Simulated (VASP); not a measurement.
# NaMoO3 (Pm-3m) in VASP: further runs

NaMoO3 is run at these levels: BLYP+D3(BJ), PBEsol, LDA; tasks: relaxation of cell and atoms.

All numbers are computed with VASP 6.6.1; they aren't measurements. Logs are shortened: lines on timing, memory, paths and dates and some standing lists are left out, and cuts for length are marked.

## 1. The cell of the first run

Symmetry: Pm-3m, No. 221, cubic system. The conventional cell has a = 3.949 Å, b = 3.949 Å, c = 3.949 Å, α = 90.00°, β = 90.00°, γ = 90.00°. Na (site symmetry m-3m) has 12 O at 2.79 Å and 8 Mo at 3.42 Å within 3.7 Å. Within 2.6 Å of Mo (site symmetry m-3m) lie 6 O at 1.97 Å. O (site symmetry 4/mmm) has 2 Mo at 1.97 Å within 2.6 Å.

## 2. Relaxation of cell and atoms, BLYP+D3(BJ)

File INCAR:

```
SYSTEM = NaMoO3
AGGAC    = 1.0          
AGGAX    = 1.0          
ALDAC    = 0.0          
ALDAX    = 1.0          
ALGO     = Normal         ! electronic algorithm
EDIFF    = 1E-7           ! SCF threshold, eV
EDIFFG   = -0.01          ! ionic threshold
ENCUT    = 600            ! plane-wave cutoff, eV
GGA      = B5             ! functional
GGA_COMPAT= .FALSE.      
IBRION   = 2              ! ionic algorithm
ISIF     = 3              ! what is computed and relaxed
ISMEAR   = -1             ! smearing method
IVDW     = 12             ! dispersion correction
LASPH    = .TRUE.         ! aspherical terms in the spheres
LCHARG   = .FALSE.        ! write CHGCAR
LREAL    = .FALSE.        ! projectors in reciprocal space
LWAVE    = .FALSE.        ! write WAVECAR
NELM     = 120            ! most SCF steps
NELMIN   = 4            
NSW      = 80             ! ionic steps
PREC     = Accurate       ! precision mode
SIGMA    = 0.05           ! smearing width, eV
VDW_A1   = 0.4298       
VDW_A2   = 4.2359       
VDW_S6   = 1.0          
VDW_S8   = 2.6996
```

File KPOINTS:

```
k-points
0
G
  5 5 5
  0 0 0
```

File POSCAR:

```
NaMoO3
1.0
    3.9488800000      0.0000000000      0.0000000000
    0.0000000000      3.9488800000      0.0000000000
    0.0000000000      0.0000000000      3.9488800000
Na Mo O
1 1 3
Direct
    0.5000000000      0.5000000000      0.5000000000
    0.0000000000      0.0000000000      0.0000000000
    0.5000000000      0.0000000000      0.0000000000
    0.0000000000      0.5000000000      0.0000000000
    0.0000000000      0.0000000000      0.5000000000
```

Potentials or basis: VASP PAW PBE potentials, release 64 (Na_pv, Mo_sv, O).

On the command line:

```
> cat potpaw_PBE.64/Na_pv/POTCAR potpaw_PBE.64/Mo_sv/POTCAR potpaw_PBE.64/O/POTCAR > POTCAR
> mpirun -np 1 vasp_std > vasp.out
```

OUTCAR:

```text
SYSTEM = NaMoO3
   EDIFF = 1E-7
   EDIFFG = -0.01
   ENCUT = 600
   GGA = B5
   IBRION = 2
   ISIF = 3
   ISMEAR = -1
   IVDW = 12
   LASPH = .TRUE.
   LREAL = .FALSE.
   NELM = 120
   NELMIN = 4
   NSW = 80
   PREC = Accurate
 IVDW          = 12

 ion  position               nearest neighbor table
   1  0.500  0.500  0.500-
   2  0.000  0.000  0.000-   3 1.97   4 1.97   5 1.97   5 1.97   4 1.97   3 1.97
   3  0.500  0.000  0.000-   2 1.97   2 1.97
   4  0.000  0.500  0.000-   2 1.97   2 1.97
   5  0.000  0.000  0.500-   2 1.97   2 1.97

  LATTYP: Found a simple cubic cell.
 ALAT       =     3.9488800000

  Lattice vectors:

 A1 = (   3.9488800000,   0.0000000000,   0.0000000000)
 A2 = (   0.0000000000,   3.9488800000,   0.0000000000)
 A3 = (   0.0000000000,   0.0000000000,   3.9488800000)

Analysis of symmetry for initial positions (statically):
=====================================================================
 Subroutine PRICEL returns:
 Original cell was already a primitive cell.

 Routine SETGRP: Setting up the symmetry group for a
 simple cubic supercell.

 Subroutine GETGRP returns: Found 48 space group operations
 (whereof 48 operations were pure point group operations)
 out of a pool of 48 trial point group operations.

The static configuration has the point symmetry O_h .

Analysis of symmetry for dynamics (positions and initial velocities):
=====================================================================
 Subroutine PRICEL returns:
 Original cell was already a primitive cell.

 Routine SETGRP: Setting up the symmetry group for a
 simple cubic supercell.

 Subroutine GETGRP returns: Found 48 space group operations
 (whereof 48 operations were pure point group operations)
 out of a pool of 48 trial point group operations.

The dynamic configuration has the point symmetry O_h .

 Subroutine INISYM returns: Found 48 space group operations
 (whereof 48 operations are pure point group operations),
 and found     1 'primitive' translations

----------------------------------------------------------------------------------------

                                     Primitive cell

  volume of cell :      61.5775

  direct lattice vectors                    reciprocal lattice vectors
     3.948880000  0.000000000  0.000000000     0.253236361  0.000000000  0.000000000
     0.000000000  3.948880000  0.000000000     0.000000000  0.253236361  0.000000000
     0.000000000  0.000000000  3.948880000     0.000000000  0.000000000  0.253236361

  length of vectors
     3.948880000  3.948880000  3.948880000     0.253236361  0.253236361  0.253236361

[... 49 lines left out ...]
  0.200000  0.200000  0.200000      8.000000
  0.400000  0.200000  0.200000     24.000000
  0.400000  0.400000  0.200000     24.000000
  0.400000  0.400000  0.400000      8.000000
   k-points           NKPTS =     10   k-points in BZ     NKDIM =     10   number of bands    NBANDS=     23
   number of dos      NEDOS =    301   number of ions     NIONS =      5
   total plane-waves  NPLWV =  32768
   dimension x,y,z NGX =    32 NGY =   32 NGZ =   32
   dimension x,y,z NGXF=    64 NGYF=   64 NGZF=   64
   ions per type =               1   1   3
   NGX,Y,Z   is equivalent  to a cutoff of  13.47, 13.47, 13.47 a.u.
   NGXF,Y,Z  is equivalent  to a cutoff of  26.94, 26.94, 26.94 a.u.
 SYSTEM =  NaMoO3
   PREC   = accura    normal or accurate (medium, high low for compatibility)
   ISTART =      0    job   : 0-new  1-cont  2-samecut
   ICHARG =      2    charge: 1-file 2-atom 10-const
   ISPIN  =      1    spin polarized calculation?
   LNONCOLLINEAR =      F non collinear calculations
   LSORBIT =      F    spin-orbit coupling
   LASPH  =      T    aspherical Exc in radial PAW
   ENCUT  =  600.0 eV  44.10 Ry    6.64 a.u.   7.89  7.89  7.89*2*pi/ulx,y,z
   NELM   =    120;   NELMIN=  4; NELMDL= -5     # of ELM steps
   EDIFF  = 0.1E-06   stopping-criterion for ELM
   LREAL  =      F    real-space projection
   EDIFFG = -.1E-01   stopping-criterion for IOM
   NSW    =     80    number of steps for IOM
   IBRION =      2    ionic relax: 0-MD 1-quasi-New 2-CG
   NFREE  =      1    steps in history (QN), initial steepest desc. (CG)
   ISIF   =      3    stress and relaxation
   ISYM   =      2    0-nonsym 1-usesym 2-fastsym
   POTIM  = 0.5000    time-step for ionic-motion
   TEBEG  =    0.0;   TEEND  =   0.0 temperature during run
   PSTRESS=    0.0 pullay stress
   NELECT =      39.0000    total number of electrons
   NUPDOWN=      -1.0000    fix difference up-down
   EMIN   =  10.00;   EMAX   =-10.00  energy-range for DOS
   EFERMI =   0.00;   METHOD = LEGACY
   ISMEAR =    -1;   SIGMA  =   0.05  broadening in eV -4-tet -1-fermi 0-gaus
   EFERMI_NEDOS =   21; number of points for ismear=-14 and -15
   IALGO  =     38    algorithm
   IMIX   =      4    mixing-type and parameters
     AMIX     =   0.40;   BMIX     =  1.00
     AMIX_MAG =   1.60;   BMIX_MAG =  1.00
  volume/ion in A,a.u.               =      12.32        83.11
  Fermi-wavevector in a.u.,A,eV,Ry     =   1.405904  2.656774 26.892826  1.976567
  Thomas-Fermi vector in A             =   2.528318
   LORBIT       =      0    0 simple, 1 ext, 2 COOP (PROOUT), +10 PAW based schemes
   GGA     = B5    functional components
   LHFCALC =     F    Hartree Fock is set to
   AEXX    =    0.0000 exact exchange contribution
   IVDW    =    12    specifies the selected vdW correction
   LEPSILON=     F    determine dielectric tensor
   LRPA    =     F    only Hartree local field effects (RPA)
 conjugate gradient relaxation of ions
 non-spin polarized calculation
  energy-cutoff  :      600.00
  volume of cell :       61.58
 maximum number of plane-waves:      2103
 NGX is ok and might be reduce to    32
   NGX = 15   NGY = 15   NGZ = 15

--------------------------------------- Ionic step        1  -------------------------------------------

 number of electron      38.9999984 magnetization

 Free energy of the ion-electron system (eV)
  ---------------------------------------------------
  ext. energy  EPLUGINS =         0.00000000
  ---------------------------------------------------
  free energy    TOTEN  =       -35.50936569 eV

  energy without entropy =      -35.48686038  energy(sigma->0) =      -35.49811303

------------------------ aborting loop because EDIFF is reached ----------------------------------------

 Edisp (eV)   -2.25729

 E8    (eV) :    -1.6024
[... 77 lines left out ...]
--------------------------------------- Ionic step        3  -------------------------------------------

 number of electron      38.9999989 magnetization

 Free energy of the ion-electron system (eV)
  ---------------------------------------------------
  ext. energy  EPLUGINS =         0.00000000
  ---------------------------------------------------
  free energy    TOTEN  =       -35.47637410 eV

  energy without entropy =      -35.45426350  energy(sigma->0) =      -35.46531880

 E-fermi :   5.7523     XC(G=0): -10.2488

 val. band max:        5.7420434591   @ k =   0.2000   0.2000   0.0000
 cond. band min:       6.0443581596   @ k =   0.2000   0.2000   0.2000
 fundamental gap:      0.3023147004
 Fermi energy:         5.7522957461

 k-point     1 :       0.0000    0.0000    0.0000
  band No.  band energies     occupation
      1     -56.9827      2.00000
      2     -31.1859      2.00000
      3     -31.1859      2.00000
      4     -31.1859      2.00000
      5     -18.3594      2.00000
      6     -18.3594      2.00000
[... 285 lines left out ...]
  FREE ENERGIE OF THE ION-ELECTRON SYSTEM (eV)
  ---------------------------------------------------
  free  energy   TOTEN  =       -37.8340937433 eV

  energy  without entropy=      -37.8119831416  energy(sigma->0) =      -37.82303844

 reached required accuracy - stopping structural energy minimisation
```

CONTCAR:

```text
NaMoO3
   1.00000000000000
     3.8914916503729025    0.0000000000000000    0.0000000000000000
    -0.0000000000000000    3.8914916503729025    0.0000000000000000
     0.0000000000000000   -0.0000000000000000    3.8914916503729025
  Na              Mo              O
     1     1     3
Direct
     0.5000000000000000    0.5000000000000000    0.5000000000000000
     0.0000000000000000    0.0000000000000000    0.0000000000000000
     0.5000000000000000    0.0000000000000000    0.0000000000000000
     0.0000000000000000    0.5000000000000000    0.0000000000000000
     0.0000000000000000    0.0000000000000000    0.5000000000000000

  0.00000000E+00  0.00000000E+00  0.00000000E+00
  0.00000000E+00  0.00000000E+00  0.00000000E+00
  0.00000000E+00  0.00000000E+00  0.00000000E+00
  0.00000000E+00  0.00000000E+00  0.00000000E+00
  0.00000000E+00  0.00000000E+00  0.00000000E+00
```

Run time: 1.8 min. Hardware: 1 thread of Intel Xeon (Emerald Rapids), shared host; peak memory 0.2 GiB.

What came out:

* Free energy: -37.8341 eV
* Relaxed volume: 11.79 Å³/atom
* Relaxed cell: a = 3.891 Å, b = 3.891 Å, c = 3.891 Å, α = 90.00°, β = 90.00°, γ = 90.00°
* Space group after relaxing (to 0.1 Å): Pm-3m (No. 221)
* Energy gained by relaxing: 13.5 meV/atom
* Ionic steps: 3
* Pressure after relaxing: -0.1 GPa
* Band gap on the k mesh: zero (an odd number of electrons rules out a gap without spin polarisation)
* Dispersion energy per atom: -0.472 eV

The path:
```
step  energy change (eV)  largest force (eV/Å)  pressure (GPa)  volume (Å³)
   1              0.0000                0.0000           -7.79        61.58
   2              0.0031                0.0000            9.34        56.39
   3             -0.0674                0.0000           -0.10        58.93
```

Final structure:
```
CELL_PARAMETERS angstrom
3.89149 0.00000 0.00000
0.00000 3.89149 0.00000
0.00000 0.00000 3.89149
ATOMIC_POSITIONS crystal
Na 0.50000 0.50000 0.50000
Mo 0.00000 0.00000 0.00000
O 0.50000 0.00000 0.00000
O 0.00000 0.50000 0.00000
O 0.00000 0.00000 0.50000
```

Levels at points of the mesh, in eV from the Fermi level:
| k point | band 16 | band 17 | band 18 | band 19 | band 20 | band 21 | band 22 | band 23 |
| --- | --- | --- | --- | --- | --- | --- | --- | --- |
| (0.00, 0.00, 0.00) | -3.14 | -2.85 | -2.85 | -2.85 | -1.29 | -1.29 | -1.29 | 2.50 |

Caveat: the PAW data sets were made with another functional, which shifts forces and pressure a little; an odd number of electrons without spin polarisation forces a metal; a magnetic or distorted state may lie lower.

## 3. Relaxation of cell and atoms, PBEsol

File INCAR:

```
SYSTEM = NaMoO3
PREC     = Accurate       ! precision mode
ENCUT    = 600            ! plane-wave cutoff, eV
EDIFF    = 1E-7           ! SCF threshold, eV
ISMEAR   = -1             ! smearing method
SIGMA    = 0.05           ! smearing width, eV
LREAL    = .FALSE.        ! projectors in reciprocal space
LASPH    = .TRUE.         ! aspherical terms in the spheres
NELM     = 120            ! most SCF steps
ALGO     = Normal         ! electronic algorithm
ISIF     = 3              ! what is computed and relaxed
LWAVE    = .FALSE.        ! write WAVECAR
LCHARG   = .FALSE.        ! write CHGCAR
GGA      = PS             ! functional
IBRION   = 2              ! ionic algorithm
NSW      = 80             ! ionic steps
EDIFFG   = -0.01          ! ionic threshold
GGA_COMPAT= .FALSE.      
NELMIN   = 4
```

File KPOINTS:

```
regular mesh
0
G
  5 5 5
  0 0 0
```

POSCAR is that of step 2.

Potentials or basis: VASP PAW PBE potentials, release 64 (Na_pv, Mo_sv, O).

On the command line:

```
> cat potpaw_PBE.64/Na_pv/POTCAR potpaw_PBE.64/Mo_sv/POTCAR potpaw_PBE.64/O/POTCAR > POTCAR
> mpirun -np 1 vasp_std > vasp.out
```

It took 47 s on 1 thread of Intel Xeon 8481C, shared host; peak memory 0.19 GiB.

Results (log left out):

```
Free energy                           : -39.1857 eV
Relaxed volume                        : 11.52 Å³/atom
Relaxed cell                          : a = 3.862 Å, b = 3.862 Å, c = 3.862 Å, α = 90.00°, β = 90.00°, γ = 90.00°
Space group after relaxing (to 0.1 Å) : Pm-3m (No. 221)
Energy gained by relaxing             : 31.0 meV/atom
Ionic steps                           : 4
Pressure after relaxing               : 0.1 GPa
Band gap on the k mesh                : zero (an odd number of electrons rules out a gap without spin polarisation)
```

The path:
| step | energy change (eV) | largest force (eV/Å) | pressure (GPa) | volume (Å³) |
| --- | --- | --- | --- | --- |
| 1 | 0.0000 | 0.0000 | -11.86 | 61.58 |
| 2 | 0.0323 | 0.0000 | 16.72 | 53.81 |
| 3 | -0.1552 | 0.0000 | -0.18 | 57.68 |
| 4 | -0.1552 | 0.0000 | 0.09 | 57.61 |

Final structure:
```
Na Mo O
1.0
     3.86212    0.00000    0.00000
     0.00000    3.86212    0.00000
     0.00000    0.00000    3.86212
Na Mo O
1 1 3
Direct
  0.50000 0.50000 0.50000
  0.00000 0.00000 0.00000
  0.50000 0.00000 0.00000
  0.00000 0.50000 0.00000
  0.00000 0.00000 0.50000
```

Levels at points of the mesh, in eV from the Fermi level:
```csv
k point,band 15,band 16,band 17,band 18,band 19,band 20,band 21,band 22,band 23
"(0.00, 0.00, 0.00)",-3.22,-3.22,-2.88,-2.88,-2.88,-1.38,-1.38,-1.38,2.65
```

Caveat: the PAW data sets were made with another functional, which shifts forces and pressure a little; an odd number of electrons without spin polarisation forces a metal; a magnetic or distorted state may lie lower.

## 4. Relaxation of cell and atoms, LDA

File INCAR:

```
PREC = Accurate ; ENCUT = 600
EDIFF = 1E-7 ; ISMEAR = -1
SIGMA = 0.05 ; LREAL = False
LASPH = True ; NELM = 120
ALGO = Normal ; ISIF = 3
LWAVE = False ; LCHARG = False
GGA = CA ; IBRION = 2
NSW = 80 ; EDIFFG = -0.01
GGA_COMPAT = False ; NELMIN = 4
```

File KPOINTS:

```
regular mesh
0
Gamma
  5 5 5
```

POSCAR is that of step 3.

Potentials or basis: VASP PAW LDA potentials, release 64 (Na_pv, Mo_sv, O).

On the command line:

```
> cat potpaw_LDA.64/Na_pv/POTCAR potpaw_LDA.64/Mo_sv/POTCAR potpaw_LDA.64/O/POTCAR > POTCAR
> mpirun -np 1 vasp_std > vasp.out
```

It took 66 s on 1 thread of Intel Xeon 8481C, shared host; peak memory 0.17 GiB.

The run converged. Its results:

- Free energy: -41.2843 eV
- Relaxed volume: 11.28 Å³/atom
- Relaxed cell: a = 3.835 Å, b = 3.835 Å, c = 3.835 Å, α = 90.00°, β = 90.00°, γ = 90.00°
- Space group after relaxing (to 0.1 Å): Pm-3m (No. 221)
- Energy gained by relaxing: 56.0 meV/atom
- Ionic steps: 4
- Pressure after relaxing: 0.0 GPa
- Band gap on the k mesh: zero (an odd number of electrons rules out a gap without spin polarisation)

Step by step:
| step | energy change (eV) | largest force (eV/Å) | pressure (GPa) | volume (Å³) |
| --- | --- | --- | --- | --- |
| 1 | 0.0000 | 0.0000 | -15.99 | 61.58 |
| 2 | 0.1084 | 0.0000 | 26.37 | 51.26 |
| 3 | -0.2797 | 0.0000 | -0.40 | 56.51 |
| 4 | -0.2798 | 0.0000 | 0.00 | 56.41 |

Final structure:
```
Na Mo O
1.0
     3.83510    0.00000    0.00000
     0.00000    3.83510    0.00000
     0.00000    0.00000    3.83510
Na Mo O
1 1 3
Cartesian
  1.9175 1.9175 1.9175
  0.0000 0.0000 0.0000
  1.9175 0.0000 0.0000
  0.0000 1.9175 0.0000
  0.0000 0.0000 1.9175
```

Levels at points of the mesh, in eV from the Fermi level:
| k point | band 16 | band 17 | band 18 | band 19 | band 20 | band 21 | band 22 | band 23 |
| --- | --- | --- | --- | --- | --- | --- | --- | --- |
| (0.00, 0.00, 0.00) | -3.31 | -2.95 | -2.95 | -2.95 | -1.42 | -1.42 | -1.42 | 2.84 |

Caveat: an odd number of electrons without spin polarisation forces a metal; a magnetic or distorted state may lie lower.

## 5. Summary

| level | potentials or basis | gap on the mesh (eV) | pressure (GPa) | relaxed volume (Å³/atom) |
| --- | --- | --- | --- | --- |
| BLYP+D3(BJ) | VASP PAW PBE potentials, release 64 (Na_pv, Mo_sv, O) | none | -0.1 | 11.79 |
| PBEsol | VASP PAW PBE potentials, release 64 (Na_pv, Mo_sv, O) | none | 0.1 | 11.52 |
| LDA | VASP PAW LDA potentials, release 64 (Na_pv, Mo_sv, O) | none | 0.0 | 11.28 |

Alike in all rows: task relaxation of cell and atoms; no spin polarisation; cell relaxed; k mesh 5 × 5 × 5; cutoff (eV) 600; smearing fermi-dirac 0.05 eV.

Caveats: an odd number of electrons without spin polarisation forces a metal; a magnetic or distorted state may lie lower; the PAW data sets were made with another functional, which shifts forces and pressure a little (at least some runs).

Total energies depend on the potentials used, so only differences within one code and one set of settings carry meaning.

The gap in the log of VASP goes by the Fermi energy; the results here count the filled bands.